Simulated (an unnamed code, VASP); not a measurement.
**Au (Gold) in two plane-wave programs**

One calculation is typed for both programs; each brings its own data sets. How far apart do they land? The cell is taken from a series of runs on this material, whose earlier steps may have relaxed, scaled, displaced or heated it; both programs get it as it stands.

Method: plane waves, with VASP 6.6.1 beside it; PBEsol, in the unnamed code.

## 1. The starting structure

Symmetry: Fm-3m, No. 225, cubic system. The conventional cell has a = 4.084 Å, b = 4.084 Å, c = 4.084 Å, α = 90.00°, β = 90.00°, γ = 90.00°. Nearest to Au lie 12 Au at 2.89 Å.

As a file:

```cif
data_structure
_symmetry_space_group_name_H-M 'P 1'
_symmetry_Int_Tables_number 1
_cell_length_a 2.8876
_cell_length_b 2.8876
_cell_length_c 2.8876
_cell_angle_alpha 60.000
_cell_angle_beta 60.000
_cell_angle_gamma 60.000
_cell_volume 17.03
loop_
_atom_site_label
_atom_site_type_symbol
_atom_site_fract_x
_atom_site_fract_y
_atom_site_fract_z
_atom_site_occupancy
Au1 Au 0.00000 0.00000 0.00000 1
```

## 2. The unnamed code: relaxation of cell and atoms, PBEsol

The unnamed code runs on its default PAW (the set named soft_2) files.

The relaxed volume is the usual yardstick between codes: in a stiff, nearly cubic crystal its relative difference is about their pressure difference at one cell divided by the bulk modulus.

input.yaml

```yaml
crystal:
  lattice:
    - [0.0, 2.0418614719, 2.0418614719]
    - [2.0418614719, 0.0, 2.0418614719]
    - [2.0418614719, 2.0418614719, 0.0]
  atoms:
    - { symbol: Au, position: [0.0, 0.0, 0.0] }
kpoints:
  mp_grid: { grid: [20, 20, 20] }
hamiltonian:
  xc: pbesol
scf:
  occupations: { method: methfessel_paxton, width: 0.2 }
  lower_state_search: "off"
output:
  forces: true
  stress: true
  eigenvalues: true
relax:
  adjacent_minimum: "off"
  f_tol: 0.001
  max_steps: 60
  cell: { stress_tol: 0.01 }
```

On the command line:

```bash
dft run input.yaml --threads 8 --pin off --max-ram 16384MiB --backend cpu --events-out ev --progress --plain --runs-dir out
```

Numbers of over 12 decimals in the logs are rounded to 6 here.

What it wrote:

```text
Engine: dft, aarch64-unknown-linux-gnu
Pseudopotentials: kind: paw
Pseudopotential: Au, paw, valence charge 19, recommended cutoff 420 eV (normal), Au.paw
Functional definition: PBEsol
  exchange = pbesol_x
  correlation = pbesol_c
Crystal: 1 atoms, lattice volume = 17.026 Å³
Basis set: ecut = 420 eV, 331 PW (Γ), exchange–correlation on 40×40×40 points (8 copies of the dense FFT grid, shifted against one another)
Bands: 14, of which v1, the nominal top of the filled ones, is band 10 counted from 1 (9 counted from 0)
Symmetry: 48 space group operations
Space group: Fm-3m (ITA 225), of the structure as read, at distance tolerance 2.6e-5 Å
k-points: 256 of 8000
Non-local potential: Au, projectors of the file, l = 0: 3, l = 1: 2, l = 2: 2, l = 3: 1
PAW form: soft (Blöchl's): semilocal exchange-correlation on the pseudo side does not see the compensation charge
PAW frozen core: Au, regenerated for the run's functional, and the local potential with it (the file was generated under x = pbe(κ = 0.804, μ = 0.219515), c = pbe(β = 0.066725))
PAW one-centre angular grid: Au, 590 points (default); XC on 64 Gauss nodes
Initial density: superposition of atomic densities (neutral atoms: chi_scale 0, normalization atom), corrected by the library's trained network
Initial wavefunctions: pseudopotential atomic-orbital guess
Functional: x = pbesol(κ = 0.804, μ = 0.123457), c = pbesol(β = 0.046)
SCF iter   1: F=—  HF=-13007.101453 eV  |F-HF|=—  |Δ(HF+E_count)|=         —  Δρ=6.17e-3  dr2=5.93e-3  ethr=1.77e-3  ⟨swp⟩=4.1  Hψ=17003  notcnv=0
preconditioner: auto → none  [metal: Δε(μ)=0.070 eV  Ē_g=15.960 eV  σ=0.200 eV  W_gap=0.29  n_scr=8 (ndim 8)  ℏωp=29.8 eV  f_vac=0.000  D(μ)=0.29/eV (n_scr^D=0)  sad-step TF]
SCF iter   2: F=—  HF=-13007.100109 eV  |F-HF|=—  |Δ(HF+E_count)|=   1.34e-3  S|Δr|=    0.00e0  Δρ=2.69e-3  dr2=1.05e-3  ethr=3.12e-5  ⟨swp⟩=1.0  Hψ=5644  notcnv=0
SCF iter   3: F=—  HF=-13007.099822 eV  |F-HF|=—  |Δ(HF+E_count)|=   2.88e-4  S|Δr|=    0.00e0  Δρ=3.99e-4  dr2=1.01e-5  ethr=5.50e-6  ⟨swp⟩=2.1  Hψ=4755  notcnv=0
SCF iter   4: F=—  HF=-13007.099824 eV  |F-HF|=—  |Δ(HF+E_count)|=   2.71e-6  S|Δr|=    0.00e0  Δρ=4.06e-5  dr2=1.21e-7  ethr=5.34e-8  ⟨swp⟩=2.5  Hψ=5569  notcnv=0
SCF iter   5: F=-13007.099824 eV  HF=-13007.099824 eV  |F-HF|=4.80e-10  |Δ(HF+E_count)|=   1.24e-7  S|Δr|=    0.00e0  Δρ=3.29e-6  dr2=1.10e-9  ethr=5.26e-10  ⟨swp⟩=5.7  Hψ=16201  notcnv=0
SCF 1 converged in 5 iterations: F = -13007.099824 eV  dr2 = 1.10e-9
  greatest PAW one-centre occupation: 1.001 electrons in one spin orbital (limit 2), on the Au atom at site 0 (counted from 0), in its partial waves of l = 0
relax step   1: F+E_penalty+E_count = -13007.09982441 eV  Δ(F+E_penalty+E_count) = +0.000e0 eV  max|allowed force component| = 0.000e0 eV/Å  Δτ_max = 0.0000 Å  P = -0.034 GPa  Ω = 17.026 Å³  (5 SCF iters, dr2 threshold 1.00e-7 eV, accepted)
[...]
relax step   2: F+E_penalty+E_count = -13007.09982625 eV  Δ(F+E_penalty+E_count) = -1.842e-6 eV  max|allowed force component| = 0.000e0 eV/Å  Δτ_max = 0.0000 Å  P = +0.063 GPa  Ω = 17.016 Å³  energy of the carried Pulay correction = +2.697e-6 eV  (4 SCF iters, dr2 threshold 2.82e-9 eV, rejected (line search))
[...]
relax step   3: F+E_penalty+E_count = -13007.09982569 eV  Δ(F+E_penalty+E_count) = -1.284e-6 eV  max|allowed force component| = 0.000e0 eV/Å  Δτ_max = 0.0000 Å  P = +0.000 GPa  Ω = 17.023 Å³  energy of the carried Pulay correction = +9.403e-7 eV  (5 SCF iters, accepted)
[...]
relax step   4: F+E_penalty+E_count = -13007.09982569 eV  Δ(F+E_penalty+E_count) = -1.819e-12 eV  max|allowed force component| = 0.000e0 eV/Å  Δτ_max = 0.0000 Å  P = -0.000 GPa  Ω = 17.023 Å³  stress off target by 4.90e-5 GPa  SCF on the basis re-selected at this cell (its energy is not comparable with the rows above)  (3 SCF iters)
basis re-selected at this cell: Δ(F+E_penalty+E_count) = -1.819e-12 eV, ΔP = -0.000 GPa vs the last step (what re-selecting the basis moved, of the pressure what is left beyond the Pulay correction that the steps carried, after the strain that the cell walked since its last selection, with what the two solves' SCF thresholds leave and, on support functions, any second-order correction that the steps lacked; it is no  [...]
SCF converged after 3 iterations
Stability not checked: this state was not tested for a lower state beside it, because cold or Methfessel-Paxton smearing, or corrected tetrahedra, fill the levels in a way that the test cannot read (fill_not_monotonic; see scf.lower_state_search)
Free energy (F): -13007.099826 eV
Harris-Foulkes:  -13007.099826 eV  (|F-HF|=3.64e-12)
Internal energy: -13007.100086 eV  (E = F + TS)
E sigma→0 (E₀):  -13007.099891 eV
Entropy (-TS):   0.000260 eV (0.260 meV/atom)
Fermi energy:    20.447540 eV
--- Per-component energies (eV) ---
  E_band       = -209.800199
  E_kinetic    = 604.672626
  E_local      = -1704.343147  (includes V_loc(G=0)·N_el)
  E_nonlocal   = 77.640204
  E_hartree    = 725.229411
  E_xc         = -226.615383
  E_vxc        = -274.652918  (∫ρ·V_xc dr)
  E_paw        = -9565.715141  (= ΣΔE_a)
  E_vpaw       = -363.577222  (= ΣTr[D̂ρ^β])
  E_aug_tail   = 0.001433  (compensation charges beyond the density's cutoff)
  E_ewald      = -2918.279567
  E_core_change = 0.309479  (= ΣΔE_core)
  E_smearing   = 0.000260  (= −TS)
  E_closure    = -0.000000  (closes the sum)
  Σ components = -13007.099826   (vs F -13007.099826, Δ=0.00e0)
--- Forces (eV/Å), atoms counted from 1 ---
  atom   1  Au    -0.00000000     0.00000000    -0.00000000
  max |Σ_I F_I| component: 2.30e-31 eV/Å
--- Stress (GPa, compression-positive) ---
       -0.000049      -0.000000      -0.000000
       -0.000000      -0.000049      -0.000000
       -0.000000      -0.000000      -0.000049
  P = ⅓ Tr σ = -0.0000 GPa (-0.000 kbar)
--- Band table (eV; the first three rows and the last of 256) ---
  k-point 0: bands = [... 6 lower, 15.7953, 15.7953, 17.3340, 17.3340, 34.8944, 38.8978, 38.8978, 38.8978]
  k-point 1: bands = [... 6 lower, 15.8261, 15.8261, 17.3196, 17.3196, 34.9999, 38.3123, 39.0030, 39.0030]
  k-point 2: bands = [... 6 lower, 15.9091, 15.9091, 17.2873, 17.2873, 35.2636, 37.0376, 39.3047, 39.3047]
  k-point 255: bands = [... 6 lower, 15.3131, 17.1721, 18.8714, 25.1786, 26.7452, 26.7452, 29.8828, 42.9579]
--- Relaxed structure (3 steps of the walk, 2 accepted, 1 SCFs on fresh bases) ---
  F+E_penalty+E_count = -13007.09982569 eV   max|allowed force component| = 0.000e0 eV/Å   (the final SCF, on the basis selected at the relaxed cell)
  cell:  # Å, volume = 17.0226 Å³
    - [0, 2.041730, 2.041730]
    - [2.041730, 0, 2.041730]
    - [2.041730, 2.041730, 0]
  atoms:
    - { symbol: Au, position: [0.0, 0.0, 0.0] }
```

The job ended after 2.2 s (8 threads of Arm Neoverse V1, shared host; peak memory 0.43 GiB).

Reading the cycles: dr2 is the Hartree energy of the density residual (eV), the measure of convergence; HF is the Harris–Foulkes estimate of the energy, which meets the free energy F at convergence.

## 3. VASP: relaxation of cell and atoms, PBEsol

The same cell, functional, mesh and smearing now go to VASP, with its own data sets.

Lines of VASP's logs that name or quote its potential files are left out.

INCAR

```
SYSTEM = Au
ALGO = Fast ; EDIFF = 1E-6
EDIFFG = -0.001 ; ENCUT = 600
GGA = PS ; IBRION = 2
ISIF = 3 ; ISMEAR = 1
LASPH = .TRUE. ; LCHARG = .FALSE.
LREAL = .FALSE. ; LWAVE = .FALSE.
NELM = 100 ; NSW = 80
PREC = Accurate ; SIGMA = 0.2
```

POSCAR

```
Au
1.0
    0.0000000000      2.0418614719      2.0418614719
    2.0418614719      0.0000000000      2.0418614719
    2.0418614719      2.0418614719      0.0000000000
Au
1
Direct
    0.0000000000      0.0000000000      0.0000000000
```

KPOINTS

```
k-points
0
G
  20 20 20
  0 0 0
```

PAW data sets: Au (PBE family, release 64).

On the command line:

```bash
mpirun -np 1 vasp_std > vasp.out
```

What it wrote:

```text
[banner, memory and clock lines left out]
POSCAR found type information on POSCAR Au
 POSCAR found :  1 types and       1 ions
|                                                                             |
|                                                                             |
|     You enforced a specific xc type in the INCAR file but a different       |
|     [... a line on the potential file left out ...]
|     I HOPE YOU KNOW WHAT YOU ARE DOING!                                     |
|                                                                             |

 LDA part: xc-table for (Slater+PW92), standard interpolation
 POSCAR, INCAR and KPOINTS ok, starting setup
 FFT: planning ... GRIDC
 FFT: planning ... GRID_SOFT
 FFT: planning ... GRID
 WAVECAR not read
 entering main loop
N       E                     dE             d eps       ncg     rms          rms(c)
DAV:   1     0.486180617799E+02    0.48618E+02   -0.63675E+03  4840   0.123E+03
DAV:   2    -0.378707951620E+01   -0.52405E+02   -0.49683E+02  4777   0.216E+02
DAV:   3    -0.426214864438E+01   -0.47507E+00   -0.47429E+00  5624   0.216E+01
DAV:   4    -0.426338893723E+01   -0.12403E-02   -0.12403E-02  5184   0.113E+00
DAV:   5    -0.426339684230E+01   -0.79051E-05   -0.79066E-05  5190   0.865E-02    0.961E+00
RMM:   6    -0.394898884260E+01    0.31441E+00   -0.54067E-01  4608   0.776E+00    0.592E+00
RMM:   7    -0.392708669733E+01    0.21902E-01   -0.61551E-02  4608   0.281E+00    0.288E+00
RMM:   8    -0.392425036044E+01    0.28363E-02   -0.57212E-03  4608   0.845E-01    0.431E-01
RMM:   9    -0.392417168179E+01    0.78679E-04   -0.76779E-04  4608   0.301E-01    0.114E-01
RMM:  10    -0.392417416874E+01   -0.24870E-05   -0.99815E-05  4608   0.985E-02    0.784E-02
RMM:  11    -0.392417333154E+01    0.83720E-06   -0.17680E-05  4448   0.387E-02    0.121E-02
RMM:  12    -0.392417341176E+01   -0.80219E-07   -0.22271E-06  3477   0.129E-02
   1 F= -.39241734E+01 E0= -.39242719E+01  d E =-.392417E+01
[...]
2 F= -.39241821E+01 E0= -.39242761E+01  d E =-.870405E-05
[...]
3 F= -.39241897E+01 E0= -.39242852E+01  d E =-.162618E-04
[...]
4 F= -.39241889E+01 E0= -.39242853E+01  d E =-.154734E-04
[...]
5 F= -.39241895E+01 E0= -.39242857E+01  d E =-.160915E-04
       N       E                     dE             d eps       ncg     rms          rms(c)
DAV:   1    -0.392419409498E+01   -0.45427E-05   -0.87585E-05  4705   0.106E-01    0.122E-02
RMM:   2    -0.392418995868E+01    0.41363E-05   -0.68767E-06  4282   0.277E-02    0.482E-03
RMM:   3    -0.392418985039E+01    0.10830E-06   -0.55918E-07  2308   0.843E-03
   6 F= -.39241899E+01 E0= -.39242856E+01  d E =-.164386E-04
[... lines that VASP prints between these steps are left out, but for these:]
 ZBRENT: interpolating
 ZBRENT: interpolating
 ZBRENT: bisectioning
 reached required accuracy - stopping structural energy minimisation
```

Hardware: 1 MPI rank of an x86-64 processor (model not recorded), shared host.

OUTCAR, selected parts (step 3):

```text
 ion  position               nearest neighbor table
   1  0.000  0.000  0.000-

----------------------------------------------------------------------------------------

  volume of cell :      17.0259

  direct lattice vectors                    reciprocal lattice vectors
     0.000000000  2.041861472  2.041861472    -0.244874595  0.244874595  0.244874595
     2.041861472  0.000000000  2.041861472     0.244874595 -0.244874595  0.244874595
     2.041861472  2.041861472  0.000000000     0.244874595  0.244874595 -0.244874595

 Following reciprocal coordinates:
            Coordinates               Weight
  0.000000  0.000000  0.000000      1.000000
  0.050000  0.000000  0.000000      8.000000
  0.100000  0.000000  0.000000      8.000000
  0.150000  0.000000  0.000000      8.000000
  0.200000  0.000000  0.000000      8.000000
  0.250000  0.000000  0.000000      8.000000
  0.300000  0.000000  0.000000      8.000000
  0.350000  0.000000  0.000000      8.000000
  0.400000  0.000000  0.000000      8.000000
  0.450000  0.000000  0.000000      8.000000
  0.500000  0.000000  0.000000      4.000000
  0.050000  0.050000  0.000000      6.000000
  0.100000  0.050000  0.000000     24.000000
  0.150000  0.050000  0.000000     24.000000
  0.200000  0.050000  0.000000     24.000000
  0.250000  0.050000  0.000000     24.000000
  0.300000  0.050000  0.000000     24.000000
  0.350000  0.050000  0.000000     24.000000
  0.400000  0.050000  0.000000     24.000000
  0.450000  0.050000  0.000000     24.000000
  0.500000  0.050000  0.000000     24.000000
 -0.450000  0.050000  0.000000     24.000000
 -0.400000  0.050000  0.000000     24.000000
 -0.350000  0.050000  0.000000     24.000000
 [... further k-points ...]
   k-points           NKPTS =    256   k-points in BZ     NKDIM =    256   number of bands    NBANDS=      9
   number of dos      NEDOS =    301   number of ions     NIONS =      1
   total plane-waves  NPLWV =  13824
   dimension x,y,z NGX =    24 NGY =   24 NGZ =   24
   dimension x,y,z NGXF=    48 NGYF=   48 NGZF=   48
   ions per type =               1
[...]
k-point     5 :       0.2000    0.0000    0.0000
  band No.  band energies     occupation
      1       0.6419      2.00000
      2       4.3779      2.00000
      3       4.9129      2.00000
      4       4.9129      2.00000
      5       6.1566      2.00000
      6       6.1566      2.00000
      7      22.3558      0.00000
      8      25.0046      0.00000
      9      29.1329      0.00000

 k-point     6 :       0.2500    0.0000    0.0000
  band No.  band energies     occupation
      1       1.1819      2.00000
      2       4.4768      2.00000
      3       4.9083      2.00000
      4       4.9083      2.00000
      5       6.3249      2.00000
      6       6.3249      2.00000
      7      20.4638      0.00000
      8      24.8865      0.00000
      9      29.2591      0.00000

 k-point     7 :       0.3000    0.0000    0.0000
  band No.  band energies     occupation
      1       1.6148      2.00000
      2       4.8409      2.00000
      3       4.8409      2.00000
      4       4.8605      2.00000
      5       6.5823      2.00000
      6       6.5823      2.00000
      7      18.4882      0.00000
      8      24.4745      0.00000
      9      28.7080      0.00000

 [... further k-points ...]

------------------------ aborting loop because EDIFF is reached ----------------------------------------

  FORCE on cell =-STRESS in cart. coord.  units (eV):
  Direction    XX          YY          ZZ          XY          YZ          ZX
  --------------------------------------------------------------------------------------
  augment    67.63851    67.63851    67.63851     0.00001     0.00001     0.00001
  -------------------------------------------------------------------------------------
  Total        0.0006279      0.0006279      0.0006279      0.0000000      0.0000000     -0.0000000
  in kB        0.0591636      0.0591636      0.0591636      0.0000000      0.0000000     -0.0000000
  external PRESSURE =       0.0591636 kB  Pullay stress =       0.0000000 kB

 VOLUME and BASIS-vectors are now :
 -----------------------------------------------------------------------------
  energy-cutoff  :      600.00
  volume of cell :       17.00
      direct lattice vectors                 reciprocal lattice vectors
     0.000000000  2.040963797  2.040963797    -0.244982297  0.244982297  0.244982297
     2.040963797  0.000000000  2.040963797     0.244982297 -0.244982297  0.244982297
     2.040963797  2.040963797 -0.000000000     0.244982297  0.244982297 -0.244982297

 POSITION                                       TOTAL-FORCE (eV/Angst)
 -----------------------------------------------------------------------------------
      0.00000      0.00000      0.00000         0.000000      0.000000     -0.000000
 -----------------------------------------------------------------------------------
    total drift:                               -0.000000      0.000000      0.000000

  FREE ENERGIE OF THE ION-ELECTRON SYSTEM (eV)
  ---------------------------------------------------
  free  energy   TOTEN  =        -3.9241898504 eV

  energy  without entropy=       -3.9244772369  energy(sigma->0) =       -3.92428565

 reached required accuracy - stopping structural energy minimisation

[... 17 further parts left out ...]
```

CONTCAR:

```
Au
   1.00000000000000
     0.0000000000000000    2.0409637967518170    2.0409637967518170
     2.0409637967518170    0.0000000000000000    2.0409637967518170
     2.0409637967518170    2.0409637967518170   -0.0000000000000000
  Au
     1
Direct
     0.0000000000000000    0.0000000000000000    0.0000000000000000
```

## 4. Differences

Known differences besides the potentials themselves: the data sets hold 19 valence electrons in the unnamed code (on its default PAW (the set named soft_2) files) and 11 in VASP; the cutoff is 420 eV in the unnamed code and 600 eV in VASP; the unnamed code makes its cores anew for this functional, VASP keeps those of its PBE data sets; the unnamed code adds a Pulay correction to the stress that steers its cell, VASP none. Total energies have different zeros and are not compared.

The two programs side by side:

```csv
quantity,unnamed code,VASP,difference
volume (Å³),17.02,17.00,+0.11 %
"edge a after relaxation, in the typed setting (Å)",2.887,2.886,+0.03 %
```

## 5. Results

```
difference in volume (relaxation of cell and atoms, PBEsol) : 0.11 %
```

The difference in volume is 0.11 % (relaxation of cell and atoms, PBEsol), within the 1.2 % picked in this series as the mark of a large difference, as far as the stopping tolerances let one tell. The data sets hold unlike numbers of valence electrons (19 in the unnamed code and 11 in VASP), so part of the differences may come from the potentials. Such differences can come from data sets, numerical settings and the points named under the comparisons, not from the functional's error against experiment.

[Lines on the potential files, build, host, timing and source positions are cut from VASP's logs without a mark.]

[Logs are printed without paths, hosts, clocks, repeated set-up lines and the standing remarks that a program may print on its own settings, such as how far it seeks lower states.]

[Hosts, paths, dates, database ids (printed as entryN), source tags and the programs' standing remarks are cut or masked in the printed files.]

[VASP runs that did not converge can be left out without a line of their own.]
